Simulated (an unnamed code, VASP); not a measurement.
# Cross-check of BN between VASP and the unnamed code

Aim: how closely do two programs agree when they are given the same cell, functional and k mesh? The cell is taken from a series of runs on this material, whose earlier steps may have relaxed, scaled, displaced or heated it; both programs get it as it stands.

Calculated with the unnamed code; plane waves, with VASP 6.6.1 beside it; LDA.

### Step 1. Starting point

The structure is cubic, space group F-43m (No. 216). The conventional cell has a = 3.580 Å, b = 3.580 Å, c = 3.580 Å, α = 90.00°, β = 90.00°, γ = 90.00°. B has 4 N at 1.55 Å nearest. Nearest to N lie 4 B at 1.55 Å. Farther neighbours and most contacts between anions are not listed.

### Step 2. The unnamed code: zone-centre phonons, LDA

The unnamed code runs on its PAW soft_1 files.

Second derivatives magnify differences that forces hide, and they need a tight electronic threshold.

Contents of input.yaml:

```yaml
crystal:
  lattice:
    - [0.0, 1.7899253139, 1.7899253139]
    - [1.7899253139, 0.0, 1.7899253139]
    - [1.7899253139, 1.7899253139, 0.0]
  atoms:
    - { symbol: B, position: [0.0, 0.0, 0.0] }
    - { symbol: "N", position: [0.25, 0.25, 0.25] }
kpoints:
  mp_grid: { grid: [12, 12, 12] }
hamiltonian:
  xc: lda
  pseudopotentials: { kind: paw, paw: { folder: soft_1 }, xc_functional: pbe }
scf:
  occupations: { method: fixed }
output:
  eigenvalues: true
phonons:
  method: dfpt
  dielectric: true
  rigid_motions: translations
  raman: true
```

The run is started by

```console
$ dft run input.yaml --threads 4 --pin off --max-ram 10240MiB --backend cpu --events-out ev --progress --plain --runs-dir out
```

Numbers of over 12 decimals in the logs are rounded to 6 here.

The program printed:

```text
Engine: dft, aarch64-unknown-linux-gnu
Pseudopotentials: kind: paw
Pseudopotential: B, paw, valence charge 3, recommended cutoff 420 eV (normal), soft_1/B.paw
Pseudopotential: N, paw, valence charge 5, recommended cutoff 420 eV (normal), soft_1/N.paw
Functional definition: SPW92
  exchange = slater_x
  correlation = pw_c
Crystal: 2 atoms, lattice volume = 11.469 Å³
Basis set: ecut = 420 eV, 229 PW (Γ), exchange–correlation on 36×36×36 points (8 copies of the dense FFT grid, shifted against one another)
Bands: 8, of which v1, the nominal top of the filled ones, is band 4 counted from 1 (3 counted from 0)
Symmetry: 24 space group operations
k-points: 280 of 1728 (irreducible under 4 space group operations, time reversal used)
Non-local potential: B, projectors of the file, l = 0: 2, l = 1: 2, l = 2: 1
Non-local potential: N, projectors of the file, l = 0: 2, l = 1: 2, l = 2: 1
PAW form: soft (Blöchl's): semilocal exchange-correlation on the pseudo side does not see the compensation charge
PAW frozen core: B, regenerated for the run's functional, and the local potential with it (the file was generated under x = pbe(κ = 0.804, μ = 0.219515), c = pbe(β = 0.066725))
PAW frozen core: N, regenerated for the run's functional, and the local potential with it (the file was generated under x = pbe(κ = 0.804, μ = 0.219515), c = pbe(β = 0.066725))
PAW one-centre angular grid: B, 110 points (default); XC on 64 Gauss nodes
PAW one-centre angular grid: N, 110 points (default); XC on 64 Gauss nodes
Initial density: superposition of atomic densities (chi_scale 0.1, normalization cell, long waves kept (reshape's long-wave potential 0.00 eV rms))
Initial wavefunctions: pseudopotential atomic-orbital guess
Functional: x = slater, c = lda
SCF iter   1: F=—  HF=-527.250170 eV  |F-HF|=—  |Δ(HF+E_count)|=         —  Δρ=1.50e-1  dr2=2.05e0  ethr=3.10e-3  ⟨swp⟩=3.9  Hψ=12707  notcnv=0  defer=440
preconditioner: auto → none  [insulator: Δε(μ)=5.874 eV  Ē_g=20.657 eV  n_scr=0 (ndim 8)  ℏωp=31.0 eV  f_vac=0.000  ε∞_Penn≈3.3]
SCF iter   2: F=—  HF=-526.555281 eV  |F-HF|=—  |Δ(HF+E_count)|=   6.95e-1  Δρ=6.47e-2  dr2=2.67e-1  ethr=3.10e-3  ⟨swp⟩=2.0  Hψ=6562  notcnv=0  defer=79
SCF iter   3: F=—  HF=-526.480923 eV  |F-HF|=—  |Δ(HF+E_count)|=   7.44e-2  Δρ=2.18e-2  dr2=3.34e-2  ethr=3.10e-3  ⟨swp⟩=3.0  Hψ=3947  notcnv=0  defer=455
SCF iter   4: F=—  HF=-526.471183 eV  |F-HF|=—  |Δ(HF+E_count)|=   9.74e-3  Δρ=2.91e-3  dr2=3.27e-4  ethr=4.18e-4  ⟨swp⟩=3.0  Hψ=3944  notcnv=0  defer=539
SCF iter   5: F=—  HF=-526.471163 eV  |F-HF|=—  |Δ(HF+E_count)|=   1.91e-5  Δρ=1.71e-4  dr2=1.48e-6  ethr=4.09e-6  ⟨swp⟩=3.0  Hψ=3589  notcnv=0  defer=543
SCF iter   6: F=—  HF=-526.471164 eV  |F-HF|=—  |Δ(HF+E_count)|=   3.05e-7  Δρ=1.47e-5  dr2=5.34e-9  ethr=1.85e-8  ⟨swp⟩=2.5  Hψ=3366  notcnv=0  defer=36
SCF iter   7: F=-526.471164 eV  HF=-526.471164 eV  |F-HF|=1.07e-11  |Δ(HF+E_count)|=  6.90e-11  Δρ=6.78e-7  dr2=2.79e-11  ethr=1.25e-12  ⟨swp⟩=5.6  Hψ=13485  notcnv=0
SCF 1 converged in 7 iterations: F = -526.471164 eV  dr2 = 2.79e-11
  greatest PAW one-centre occupation: 0.784 electrons in one spin orbital (limit 2), on the N atom at site 1 (counted from 0), in its partial waves of l = 0
NSCF: frozen V_eff on 1 k-points
DFPT response loops at Γ: preconditioner auto → none (the input reference at scf.mixing.eps_inf says where Resta's filter doesn't serve); β = 0.50; Broyden in place of MSR1
── the response to a field inside a basis, on 12×12×12 k-points: an SCF that follows is theirs, and a resumed run solves both again ──
Bands: 5, of which v1, the nominal top of the filled ones, is band 4 counted from 1 (3 counted from 0)
k-points: 182
Initial density: handed on by an earlier stage of this run
Initial wavefunctions: pseudopotential atomic-orbital guess (no wavefunctions were taken with the density)
Eigensolver: Dense (182 Hₖ)
SCF iter   1: F=—  HF=-526.474562 eV  |F-HF|=—  |Δ(HF+E_count)|=         —  Δρ=7.69e-4  dr2=8.36e-6  ethr=1.00e-1
preconditioner: auto → none  [insulator: Δε(μ)=4.588 eV  Ē_g=16.528 eV  n_scr=0 (ndim 8)  ℏωp=31.0 eV  f_vac=0.000  ε∞_Penn≈4.5]
SCF iter   2: F=—  HF=-526.474563 eV  |F-HF|=—  |Δ(HF+E_count)|=   1.10e-6  Δρ=3.76e-4  dr2=2.17e-6  ethr=1.05e-7
SCF iter   3: F=—  HF=-526.474564 eV  |F-HF|=—  |Δ(HF+E_count)|=   9.06e-7  Δρ=1.03e-4  dr2=6.34e-7  ethr=2.72e-8
SCF iter   4: F=—  HF=-526.474564 eV  |F-HF|=—  |Δ(HF+E_count)|=   1.78e-7  Δρ=9.59e-6  dr2=2.76e-9  ethr=7.92e-9
SCF iter   5: F=-526.474564 eV  HF=-526.474564 eV  |F-HF|=6.82e-13  |Δ(HF+E_count)|=  6.98e-11  Δρ=7.24e-7  dr2=1.58e-11  ethr=3.45e-11
SCF 1 converged in 5 iterations: F = -526.474564 eV  dr2 = 1.58e-11
DFPT response loops at Γ: mixed as the last ones told, above
DFPT response loops at Γ: mixed as the last ones told, above
DFPT response loops at Γ: mixed as the last ones told, above
SCF converged after 7 iterations
Free energy (F): -526.471164 eV
Harris-Foulkes:  -526.471164 eV  (|F-HF|=1.07e-11)
Internal energy: -526.471164 eV  (E = F + TS)
E sigma→0 (E₀):  -526.471164 eV
Fermi energy:    11.389176 eV
--- Per-component energies (eV) ---
  E_band       = 27.330729
  E_kinetic    = 184.956014
  E_local      = -157.044861  (includes V_loc(G=0)·N_el)
  E_nonlocal   = 44.153016
  E_hartree    = 47.766244
  E_xc         = -92.794068
  E_vxc        = -115.206601  (∫ρ·V_xc dr)
  E_paw        = -191.730798  (= ΣΔE_a)
  E_vpaw       = -25.060193  (= ΣTr[D̂ρ^β])
  E_aug_tail   = 0.000921  (compensation charges beyond the density's cutoff)
  E_ewald      = -361.903510
  E_core_change = 0.125878  (= ΣΔE_core)
  E_smearing   = -0.000000  (= −TS)
  E_closure    = 0.000000  (closes the sum)
  Σ components = -526.471164   (vs F -526.471164, Δ=0.00e0)
--- Band table (eV; the first three rows and the last of 280) ---
  k-point 0: bands = ["-9.0232", "11.3892", "11.3892", "11.3892", "20.2172", "20.2172", "20.2172", "22.2778"]
  k-point 1: bands = ["-8.8494", "10.4654", "11.1999", "11.1999", "20.4836", "20.5001", "20.5001", "22.7941"]
  k-point 2: bands = ["-8.3338", "8.3338", "10.7438", "10.7438", "20.9133", "21.1542", "21.1542", "24.0231"]
  k-point 279: bands = ["-2.8268", "3.7572", "4.1424", "4.6199", "20.9554", "24.9583", "25.8186", "26.5045"]
--- Phonons (Γ-DFPT): 2 representative perturbations + reference, on 280 of 1728 k-points (Σ response iterations 6) ---
  k mesh reduced under 4 symmetry operations, with k and −k counted as one. Each operation leaves every solved perturbation unchanged. A smaller set is not considered because the run solves the response to a homogeneous field
  ASR residual: 9.136e-5 → 0.000e0 eV/Å²; symmetrization residual: 2.837e-7 eV/Å²
  ASR residual per site (eV/Å²): 9.14e-5 4.81e-5
  Γ frequencies (cm⁻¹): 0.00 0.00 0.00 1066.73 1066.73 1066.73
  ε∞ (high-frequency dielectric tensor):
        4.566096     0.000000     0.000000
       -0.000000     4.566096     0.000000
        0.000000     0.000000     4.566096
  ε⁰ (static dielectric tensor: ions relaxed, cell fixed):
        6.743989     0.000000     0.000000
       -0.000000     6.743989    -0.000000
        0.000000    -0.000000     6.743989
  ε⁰ − ε∞ (ionic part):
        2.177893     0.000000     0.000000
        0.000000     2.177893    -0.000000
        0.000000    -0.000000     2.177893
  softest optical mode at Γ: 1066.73 cm⁻¹; the repairs (sum rule, projections) moved no ω² at Γ by more than (1.53 cm⁻¹)²
  Born effective charges Z* (e; rows j = field, columns β = displacement):
    site 0:
         1.87732   -0.00000    0.00000
         0.00000    1.87732    0.00000
         0.00000   -0.00000    1.87732
    site 1:
        -1.87732    0.00000   -0.00000
        -0.00000   -1.87732   -0.00000
        -0.00000    0.00000   -1.87732
  Z* charge neutrality: 5.681e-7 e pre-enforcement
  k-mesh period / interband length: 30.4 Å / 1.29 Å = 23.53 at k = (0.0000, -0.5000, -0.5000), direct gap 9.462 eV — 14 or more, which is no proof of convergence
  Raman tensors (in the event stream and the table raman_tensors.tsv): an entry may err by 7.9e-4 Å², one of the second-order susceptibility by 3.2e-3 pm/V (basis, points and sum rule); their sum over the sites missed zero by 1.292e-6 Å² ahead of its enforcement
  optical modes at Γ without the LO–TO term, one row a degenerate level:
      ω (cm⁻¹)  modes    IR ((D/Å)²/amu)  static Raman (Å⁴/amu)  depolarisation
       1066.73      3            39.9797                19.4152           0.750
  optical modes at Γ + LO–TO along q̂ = [1.0000, 0.0000, 0.0000]:
      ω (cm⁻¹)  modes    IR ((D/Å)²/amu)  static Raman (Å⁴/amu)  depolarisation
       1066.73      2            26.6531                12.9435           0.750
       1296.40      1            13.3266                13.9692           0.750
  optical modes at Γ + LO–TO along q̂ = [0.0000, 1.0000, 0.0000]:
      ω (cm⁻¹)  modes    IR ((D/Å)²/amu)  static Raman (Å⁴/amu)  depolarisation
       1066.73      2            26.6531                12.9435           0.750
       1296.40      1            13.3266                13.9692           0.750
  optical modes at Γ + LO–TO along q̂ = [0.0000, 0.0000, 1.0000]:
      ω (cm⁻¹)  modes    IR ((D/Å)²/amu)  static Raman (Å⁴/amu)  depolarisation
       1066.73      2            26.6531                12.9435           0.750
       1296.40      1            13.3266                13.9692           0.750
```

It took 18 s on 4 threads of Arm Neoverse V2, shared host; peak memory 0.56 GiB.

(Continued in part 2 of 2.)

[Lines on the potential files, build, host, timing and source positions are cut from VASP's logs without a mark.]

[Logs are printed without paths, hosts, clocks, repeated set-up lines and the standing remarks that a program may print on its own settings, such as how far it seeks lower states.]

[Hosts, paths, dates, database ids (printed as entryN), source tags and the programs' standing remarks are cut or masked in the printed files.]

[VASP runs that did not converge can be left out without a line of their own.]
